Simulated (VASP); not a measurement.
# TaSnO3 in VASP: a series of runs

Runs on TaSnO3. Level: r2SCAN. Tasks: single point.

Everything below comes from runs of VASP 6.6.1. Logs are shortened: lines on timing, memory, paths and dates and some standing lists are left out, and cuts for length are marked.

### 1 The cell of the first run

It takes space group Pm-3m (No. 221, cubic). Conventional cell: a = 3.570 Å, b = 3.570 Å, c = 3.570 Å, α = 90.00°, β = 90.00°, γ = 90.00°. Within 2.4 Å of Ta (site symmetry m-3m) lie 6 O at 1.78 Å. Within 3.3 Å of Sn (site symmetry m-3m) lie 12 O at 2.52 Å and 8 Ta at 3.09 Å. O (site symmetry 4/mmm) has 2 Ta at 1.78 Å within 2.4 Å.

### 2 Single point, r2SCAN (strain -0.080 along x and y, -0.080 along z)

POSCAR

```
TaSnO3
1.0
    3.5696000000      0.0000000000      0.0000000000
    0.0000000000      3.5696000000      0.0000000000
    0.0000000000      0.0000000000      3.5696000000
Ta Sn O
1 1 3
Direct
    0.5000000000      0.5000000000      0.5000000000
    0.0000000000      0.0000000000      0.0000000000
    0.0000000000      0.5000000000      0.5000000000
    0.5000000000      0.0000000000      0.5000000000
    0.5000000000      0.5000000000      0.0000000000
```

INCAR.step1

```
PREC = Accurate
ENCUT = 520
ISMEAR = 0
SIGMA = 0.15
LREAL = False
LASPH = True
NELM = 80
NBANDS = 30
GGA = PE
ALGO = Normal
EDIFF = 1E-4
LWAVE = True
LCHARG = False
```

INCAR.step2

```
PREC = Accurate
ENCUT = 520
EDIFF = 1E-7
ISMEAR = 0
SIGMA = 0.15
LREAL = False
LASPH = True
NELM = 80
ALGO = Normal
ISIF = 2
LWAVE = False
LCHARG = False
METAGGA = R2SCAN
LMIXTAU = True
NBANDS = 30
ISTART = 1
```

KPOINTS

```
regular mesh
0
Gamma
  12 12 12
```

Potentials or basis: VASP PAW PBE potentials, release 64 (Ta_pv, Sn_d, O).

Launch:

```bash
$ cat potpaw_PBE.64/Ta_pv/POTCAR potpaw_PBE.64/Sn_d/POTCAR potpaw_PBE.64/O/POTCAR > POTCAR
$ cp INCAR.step1 INCAR
$ mpirun -np 1 vasp_std > vasp.out
$ cp INCAR.step2 INCAR
$ mpirun -np 1 vasp_std > vasp.out
```

OUTCAR:

```text
PREC = Accurate
   ENCUT = 520
   EDIFF = 1E-7
   ISMEAR = 0
   LREAL = False
   LASPH = True
   NELM = 80
   ISIF = 2
   METAGGA = R2SCAN
   ISTART = 1

 ion  position               nearest neighbor table
   1  0.500  0.500  0.500-   3 1.78   4 1.78   5 1.78   5 1.78   4 1.78   3 1.78   2 3.09   2 3.09
                             2 3.09   2 3.09   2 3.09   2 3.09   2 3.09   2 3.09
   2  0.000  0.000  0.000-   3 2.52   4 2.52   5 2.52   3 2.52   4 2.52   3 2.52   5 2.52   3 2.52
                             4 2.52   5 2.52   4 2.52   5 2.52   1 3.09   1 3.09   1 3.09   1 3.09
   3  0.000  0.500  0.500-   1 1.78   1 1.78   2 2.52   2 2.52   2 2.52   2 2.52
   4  0.500  0.000  0.500-   1 1.78   1 1.78   2 2.52   2 2.52   2 2.52   2 2.52
   5  0.500  0.500  0.000-   1 1.78   1 1.78   2 2.52   2 2.52   2 2.52   2 2.52

  LATTYP: Found a simple cubic cell.
 ALAT       =     3.5696000000

  Lattice vectors:

 A1 = (   3.5696000000,   0.0000000000,   0.0000000000)
 A2 = (   0.0000000000,   3.5696000000,   0.0000000000)
 A3 = (   0.0000000000,   0.0000000000,   3.5696000000)

Analysis of symmetry for initial positions (statically):
=====================================================================
 Subroutine PRICEL returns:
 Original cell was already a primitive cell.

 Routine SETGRP: Setting up the symmetry group for a
 simple cubic supercell.

 Subroutine GETGRP returns: Found 48 space group operations
 (whereof 48 operations were pure point group operations)
 out of a pool of 48 trial point group operations.

The static configuration has the point symmetry O_h .

Analysis of symmetry for dynamics (positions and initial velocities):
=====================================================================
 Subroutine PRICEL returns:
 Original cell was already a primitive cell.

 Routine SETGRP: Setting up the symmetry group for a
 simple cubic supercell.

 Subroutine GETGRP returns: Found 48 space group operations
 (whereof 48 operations were pure point group operations)
 out of a pool of 48 trial point group operations.

The dynamic configuration has the point symmetry O_h .

 Subroutine INISYM returns: Found 48 space group operations
 (whereof 48 operations are pure point group operations),
 and found     1 'primitive' translations

----------------------------------------------------------------------------------------

                                     Primitive cell

  volume of cell :      45.4840

  direct lattice vectors                    reciprocal lattice vectors
     3.569600000  0.000000000  0.000000000     0.280143433  0.000000000  0.000000000
     0.000000000  3.569600000  0.000000000     0.000000000  0.280143433  0.000000000
     0.000000000  0.000000000  3.569600000     0.000000000  0.000000000  0.280143433

  length of vectors
     3.569600000  3.569600000  3.569600000     0.280143433  0.280143433  0.280143433

  position of ions in fractional coordinates (direct lattice)
     0.500000000  0.500000000  0.500000000
     0.000000000  0.000000000  0.000000000
     0.000000000  0.500000000  0.500000000
     0.500000000  0.000000000  0.500000000
     0.500000000  0.500000000  0.000000000

  ion indices of the primitive-cell ions
   primitive index   ion index
                 1           1
                 2           2
                 3           3
                 4           4
                 5           5

----------------------------------------------------------------------------------------

 KPOINTS: regular mesh

Automatic generation of k-mesh.
 Grid dimensions read from file:
 generate k-points for:   12   12   12

 Generating k-lattice:

  Cartesian coordinates                     Fractional coordinates (reciprocal lattice)
     0.023345286  0.000000000  0.000000000     0.083333333  0.000000000  0.000000000
     0.000000000  0.023345286  0.000000000     0.000000000  0.083333333  0.000000000
     0.000000000  0.000000000  0.023345286     0.000000000  0.000000000  0.083333333

  Length of vectors
     0.023345286  0.023345286  0.023345286

  Shift w.r.t. Gamma in fractional coordinates (k-lattice)
     0.000000000  0.000000000  0.000000000

 Subroutine IBZKPT returns following result:
 ===========================================

 Found     84 irreducible k-points:

 Following reciprocal coordinates:
            Coordinates               Weight
  0.000000  0.000000  0.000000      1.000000
  0.083333  0.000000  0.000000      6.000000
  0.166667  0.000000  0.000000      6.000000
  0.250000  0.000000  0.000000      6.000000
  0.333333  0.000000  0.000000      6.000000
  0.416667  0.000000  0.000000      6.000000
[... 16 lines left out ...]
  0.333333  0.333333  0.000000     12.000000
  0.416667  0.333333  0.000000     24.000000
 [... further k-points ...]
   k-points           NKPTS =     84   k-points in BZ     NKDIM =     84   number of bands    NBANDS=     30
   number of dos      NEDOS =    301   number of ions     NIONS =      5
   total plane-waves  NPLWV =  21952
   dimension x,y,z NGX =    28 NGY =   28 NGZ =   28
   dimension x,y,z NGXF=    56 NGYF=   56 NGZF=   56
   ions per type =               1   1   3
   NGX,Y,Z   is equivalent  to a cutoff of  13.04, 13.04, 13.04 a.u.
   NGXF,Y,Z  is equivalent  to a cutoff of  26.08, 26.08, 26.08 a.u.
 SYSTEM =  unknown system
   PREC   = accura    normal or accurate (medium, high low for compatibility)
   ISTART =      1    job   : 0-new  1-cont  2-samecut
   ICHARG =      0    charge: 1-file 2-atom 10-const
   ISPIN  =      1    spin polarized calculation?
   LNONCOLLINEAR =      F non collinear calculations
   LSORBIT =      F    spin-orbit coupling
   LASPH  =      T    aspherical Exc in radial PAW
   ENCUT  =  520.0 eV  38.22 Ry    6.18 a.u.   6.64  6.64  6.64*2*pi/ulx,y,z
   NELM   =     80;   NELMIN=  2; NELMDL=  0     # of ELM steps
   EDIFF  = 0.1E-06   stopping-criterion for ELM
   LREAL  =      F    real-space projection
   EDIFFG = 0.1E-05   stopping-criterion for IOM
   NSW    =      0    number of steps for IOM
   IBRION =     -1    ionic relax: 0-MD 1-quasi-New 2-CG
   NFREE  =      0    steps in history (QN), initial steepest desc. (CG)
   ISIF   =      2    stress and relaxation
   ISYM   =      2    0-nonsym 1-usesym 2-fastsym
   POTIM  = 0.5000    time-step for ionic-motion
   TEBEG  =    0.0;   TEEND  =   0.0 temperature during run
   PSTRESS=    0.0 pullay stress
   NELECT =      43.0000    total number of electrons
   NUPDOWN=      -1.0000    fix difference up-down
   EMIN   =  10.00;   EMAX   =-10.00  energy-range for DOS
   EFERMI =   0.00;   METHOD = LEGACY
   ISMEAR =     0;   SIGMA  =   0.15  broadening in eV -4-tet -1-fermi 0-gaus
   EFERMI_NEDOS =   21; number of points for ismear=-14 and -15
   IALGO  =     38    algorithm
   IMIX   =      4    mixing-type and parameters
     AMIX     =   0.40;   BMIX     =  1.00
     AMIX_MAG =   1.60;   BMIX_MAG =  1.00
  volume/ion in A,a.u.               =       9.10        61.39
  Fermi-wavevector in a.u.,A,eV,Ry     =   1.606737  3.036292 35.124847  2.581603
  Thomas-Fermi vector in A             =   2.702877
   LORBIT       =      0    0 simple, 1 ext, 2 COOP (PROOUT), +10 PAW based schemes
   METAGGA = R2SCAN    functional components
   LHFCALC =     F    Hartree Fock is set to
   AEXX    =    0.0000 exact exchange contribution
   IVDW    =     0    specifies the selected vdW correction
   LEPSILON=     F    determine dielectric tensor
   LRPA    =     F    only Hartree local field effects (RPA)
 non-spin polarized calculation
 Gauss-broadening in eV      SIGMA  =   0.15
  energy-cutoff  :      520.00
  volume of cell :       45.48
 maximum number of plane-waves:      1253
 NGX is ok and might be reduce to    28
   NGX = 13   NGY = 13   NGZ = 13

 number of electron      43.0000036 magnetization

 Free energy of the ion-electron system (eV)
  ---------------------------------------------------
  ext. energy  EPLUGINS =         0.00000000
  ---------------------------------------------------
  free energy    TOTEN  =       -93.45155161 eV

  energy without entropy =      -93.43027807  energy(sigma->0) =      -93.44091484

 E-fermi :  13.5307     XC(G=0): -14.3845

 val. band max:       13.5262206020   @ k =   0.1667   0.0833   0.0833
 cond. band min:      13.5354146483   @ k =   0.1667   0.0833   0.0000
 fundamental gap:      0.0091940463
 Fermi energy:        13.5307270448

 k-point     1 :       0.0000    0.0000    0.0000
  band No.  band energies     occupation
      1     -24.3780      2.00000
      2     -24.3780      2.00000
      3     -24.3780      2.00000
      4     -12.4880      2.00000
      5     -11.8858      2.00000
      6     -11.8858      2.00000
[... 22 lines left out ...]
     29      19.4704      0.00000
     30      20.9291      0.00000

 k-point     2 :       0.0833    0.0000    0.0000
  band No.  band energies     occupation
      1     -24.4191      2.00000
      2     -24.3766      2.00000
      3     -24.3766      2.00000
      4     -12.4131      2.00000
      5     -11.8635      2.00000
      6     -11.8240      2.00000
[... 22 lines left out ...]
     29      20.4188      0.00000
     30      20.9304      0.00000

 k-point     3 :       0.1667    0.0000    0.0000
  band No.  band energies     occupation
      1     -24.5286      2.00000
      2     -24.3726      2.00000
      3     -24.3726      2.00000
      4     -12.2551      2.00000
      5     -11.7982      2.00000
      6     -11.6440      2.00000
[... 22 lines left out ...]
     29      20.9340      0.00000
     30      21.5266      0.00000

 k-point     4 :       0.2500    0.0000    0.0000
  band No.  band energies     occupation
      1     -24.6716      2.00000
      2     -24.3672      2.00000
      3     -24.3672      2.00000
      4     -12.1063      2.00000
      5     -11.6936      2.00000
      6     -11.4361      2.00000
[... 616 lines left out ...]
     29      23.7489      0.00000
     30      24.0718      0.00000

 k-point    23 :       0.3333    0.3333    0.0000
  band No.  band energies     occupation
      1     -24.7884      2.00000
      2     -24.7813      2.00000
      3     -24.3438      2.00000
      4     -12.0619      2.00000
      5     -11.2679      2.00000
      6     -11.2296      2.00000
[... 22 lines left out ...]
     29      23.6236      0.00000
     30      24.0712      0.00000

 k-point    24 :       0.4167    0.3333    0.0000
  band No.  band energies     occupation
      1     -24.8797      2.00000
      2     -24.7791      2.00000
      3     -24.3394      2.00000
      4     -12.1097      2.00000
      5     -11.2524      2.00000
      6     -11.2370      2.00000
[... 22 lines left out ...]
     29      24.0710      0.00000
     30      24.1111      0.00000

 [... further k-points ...]

------------------------ aborting loop because EDIFF is reached ----------------------------------------

  FORCE on cell =-STRESS in cart. coord.  units (eV):
  Direction    XX          YY          ZZ          XY          YZ          ZX
  --------------------------------------------------------------------------------------
  -------------------------------------------------------------------------------------
  Total       49.4271753     49.4271753     49.4271753     -0.0000000      0.0000000      0.0000000
  in kB     1741.0759448   1741.0759448   1741.0759448     -0.0000000      0.0000000      0.0000000
  external PRESSURE =    1741.0759448 kB  Pullay stress =       0.0000000 kB

 VOLUME and BASIS-vectors are now :
 -----------------------------------------------------------------------------
  energy-cutoff  :      520.00
  volume of cell :       45.48
      direct lattice vectors                 reciprocal lattice vectors
     3.569600000  0.000000000  0.000000000     0.280143433  0.000000000  0.000000000
     0.000000000  3.569600000  0.000000000     0.000000000  0.280143433  0.000000000
     0.000000000  0.000000000  3.569600000     0.000000000  0.000000000  0.280143433

 POSITION                                       TOTAL-FORCE (eV/Angst)
 -----------------------------------------------------------------------------------
      1.78480      1.78480      1.78480         0.000000      0.000000      0.000000
      0.00000      0.00000      0.00000         0.000000      0.000000      0.000000
      0.00000      1.78480      1.78480         0.000000      0.000000      0.000000
      1.78480      0.00000      1.78480         0.000000      0.000000      0.000000
      1.78480      1.78480      0.00000         0.000000      0.000000      0.000000
 -----------------------------------------------------------------------------------
    total drift:                                0.000000      0.000000      0.000000

  FREE ENERGIE OF THE ION-ELECTRON SYSTEM (eV)
  ---------------------------------------------------
  free  energy   TOTEN  =       -93.4515516129 eV

  energy  without entropy=      -93.4302780682  energy(sigma->0) =      -93.44091484
```

Wall time 11 min (1 thread of Intel Xeon 8259CL, shared host); peak memory 0.25 GiB.

Results:

```yaml
Free_energy: -93.4516 eV
Pressure: 174.1 GPa
Band_gap_on_the_k_mesh: zero (an odd number of electrons rules out a gap without spin polarisation)
```

Caveat: the cell differs from its parent crystal (strain -0.080 along x and y, -0.080 along z); the cell stands under pressure; the PAW data sets were made with another functional, which shifts forces and pressure a little; spin-orbit coupling is left out, which moves the levels of the heavy elements; an odd number of electrons without spin polarisation forces a metal; a magnetic or distorted state may lie lower.

### 3 Single point, r2SCAN (strain +0.080 along x and y, +0.080 along z)

Edit POSCAR of step 2 so:

```diff
@@ -2,5 +2,5 @@
 1.0
-    3.5696000000      0.0000000000      0.0000000000
-    0.0000000000      3.5696000000      0.0000000000
-    0.0000000000      0.0000000000      3.5696000000
+    4.1904000000      0.0000000000      0.0000000000
+    0.0000000000      4.1904000000      0.0000000000
+    0.0000000000      0.0000000000      4.1904000000
 Ta Sn O
```

INCAR.step1

```
SYSTEM = TaSnO3
PREC = Accurate
ENCUT = 520
ISMEAR = 0
SIGMA = 0.15
LREAL = .False.
LASPH = .True.
NELM = 100
NBANDS = 30
GGA = PE
ALGO = Normal
EDIFF = 1E-4
LWAVE = .True.
LCHARG = .False.
```

INCAR.step2

```
SYSTEM = TaSnO3
PREC = Accurate
ENCUT = 520
EDIFF = 1E-7
ISMEAR = 0
SIGMA = 0.15
LREAL = .False.
LASPH = .True.
NELM = 100
ALGO = Normal
ISIF = 2
LWAVE = .False.
LCHARG = .False.
METAGGA = R2SCAN
LMIXTAU = .True.
NBANDS = 30
ISTART = 1
```

KPOINTS

```
Automatic mesh
0
Gamma
  12 12 12
  0 0 0
```

Potentials or basis: VASP PAW PBE potentials, release 64 (Ta_pv, Sn_d, O).

Launch:

```bash
$ cat potpaw_PBE.64/Ta_pv/POTCAR potpaw_PBE.64/Sn_d/POTCAR potpaw_PBE.64/O/POTCAR > POTCAR
$ cp INCAR.step1 INCAR
$ mpirun -np 1 vasp_std > vasp.out
$ cp INCAR.step2 INCAR
$ mpirun -np 1 vasp_std > vasp.out
```

Wall time 9.4 min (1 thread of Intel Xeon 8259CL, shared host); peak memory 0.31 GiB.

It converged, with:

```
Free energy            : -101.1348 eV
Pressure               : -17.3 GPa
Band gap on the k mesh : zero (an odd number of electrons rules out a gap without spin polarisation)
```

Levels at points of the mesh, in eV from the Fermi level:
```csv
k point,band 17,band 18,band 19,band 20,band 21,band 22,band 23,band 24,band 25,band 26
"(0.00, 0.00, 0.00)",-4.59,-4.59,-4.46,-4.46,-4.46,-0.62,-0.62,-0.62,2.86,2.86
"(0.50, 0.00, 0.00)",-5.82,-4.88,-4.40,-4.40,-3.21,-0.73,-0.55,1.30,1.30,2.59
"(0.50, 0.50, 0.00)",-5.84,-5.84,-5.33,-4.45,-3.69,1.14,1.14,1.15,1.54,1.54
"(0.50, 0.50, 0.50)",-8.03,-7.32,-3.69,-3.69,-3.69,2.04,2.04,2.04,2.92,2.92
```

Caveat: the cell differs from its parent crystal (strain +0.080 along x and y, +0.080 along z); the cell stands under tension; the PAW data sets were made with another functional, which shifts forces and pressure a little; spin-orbit coupling is left out, which moves the levels of the heavy elements; an odd number of electrons without spin polarisation forces a metal; a magnetic or distorted state may lie lower.

### 4 Single point, r2SCAN (strain -0.080 along x and y, -0.040 along z)

Edit POSCAR of step 3 so:

```diff
@@ -2,5 +2,5 @@
 1.0
-    4.1904000000      0.0000000000      0.0000000000
-    0.0000000000      4.1904000000      0.0000000000
-    0.0000000000      0.0000000000      4.1904000000
+    3.5696000000      0.0000000000      0.0000000000
+    0.0000000000      3.5696000000      0.0000000000
+    0.0000000000      0.0000000000      3.7248000000
 Ta Sn O
```

INCAR.step1

```
SYSTEM = TaSnO3
PREC = Accurate ; ENCUT = 520
ISMEAR = 0 ; SIGMA = 0.15
LREAL = .FALSE. ; LASPH = .TRUE.
NELM = 100 ; NBANDS = 30
GGA = PE ; ALGO = Normal
EDIFF = 1E-4 ; LWAVE = .TRUE.
LCHARG = .FALSE.
```

INCAR.step2

```
SYSTEM = TaSnO3
PREC = Accurate ; ENCUT = 520
EDIFF = 1E-6 ; ISMEAR = 0
SIGMA = 0.15 ; LREAL = .FALSE.
LASPH = .TRUE. ; NELM = 100
ALGO = Normal ; ISIF = 2
LWAVE = .FALSE. ; LCHARG = .FALSE.
METAGGA = R2SCAN ; LMIXTAU = .TRUE.
NBANDS = 30 ; ISTART = 1
```

KPOINTS

```
regular mesh
0
G
  12 12 12
  0 0 0
```

Launch:

```bash
$ cat potpaw_PBE.64/Ta_pv/POTCAR potpaw_PBE.64/Sn_d/POTCAR potpaw_PBE.64/O/POTCAR > POTCAR
$ cp INCAR.step1 INCAR
$ mpirun -np 1 vasp_std > vasp.out
$ cp INCAR.step2 INCAR
$ mpirun -np 1 vasp_std > vasp.out
```

It took 22 min on 1 thread of Intel Xeon 8259CL, shared host; peak memory 0.37 GiB.

The run converged. Its results:

| Quantity | Value |
| --- | --- |
| Free energy | -95.2255 eV |
| Pressure | 142.5 GPa |
| Band gap on the k mesh | zero (an odd number of electrons rules out a gap without spin polarisation) |

Stress tensor (GPa, compression positive):
```
155.85   0.00   0.00
  0.00 155.85   0.00
  0.00   0.00 115.80
```

Levels at points of the mesh, in eV from the Fermi level:
```tsv
k point	band 17	band 18	band 19	band 20	band 21	band 22	band 23	band 24	band 25	band 26
(0.00, 0.00, 0.00)	-7.24	-7.24	-5.67	-5.17	-5.17	-1.30	-1.30	-1.17	4.84	5.36
(0.50, 0.00, 0.00)	-7.75	-7.61	-5.79	-5.27	-2.50	-1.18	-0.94	2.27	2.54	4.60
(0.50, 0.50, 0.00)	-9.18	-9.18	-6.13	-5.44	-4.31	0.78	2.28	2.28	3.39	3.39
(0.00, 0.00, 0.50)	-7.79	-7.73	-5.26	-5.26	-2.89	-1.11	-0.66	1.97	1.97	4.72
(0.50, 0.00, 0.50)	-9.07	-8.82	-5.67	-5.48	-3.75	1.39	1.82	2.05	2.52	3.38
(0.50, 0.50, 0.50)	-10.96	-7.87	-5.67	-5.67	-5.48	3.52	3.52	3.56	5.58	5.58
```

Caveat: the cell differs from its parent crystal (strain -0.080 along x and y, -0.040 along z); the stress differs along the axes, from 116 to 156 GPa; the PAW data sets were made with another functional, which shifts forces and pressure a little; spin-orbit coupling is left out, which moves the levels of the heavy elements; an odd number of electrons without spin polarisation forces a metal; a magnetic or distorted state may lie lower.

### 5 Overview

```tsv
cell	gap on the mesh (eV)	pressure (GPa)
a = 3.570 Å, 5 atoms	none	174.1
a = 4.190 Å, 5 atoms	none	-17.3
a = 3.570, b = 3.570, c = 3.725 Å, 5 atoms	none	142.5
```

Alike in all rows: task single point; level r2SCAN; potentials or basis VASP PAW PBE potentials, release 64 (Ta_pv, Sn_d, O); no spin polarisation; k mesh 12 × 12 × 12; cutoff (eV) 520; smearing gaussian 0.15 eV.

Caveats: the PAW data sets were made with another functional, which shifts forces and pressure a little; spin-orbit coupling is left out, which moves the levels of the heavy elements; an odd number of electrons without spin polarisation forces a metal; a magnetic or distorted state may lie lower; the cell stands under pressure (at least some runs); the cell stands under tension (at least some runs); the stress differs along the axes, from 116 to 156 GPa (at least some runs).

Total energies depend on the potentials used, so only differences within one code and one set of settings carry meaning.
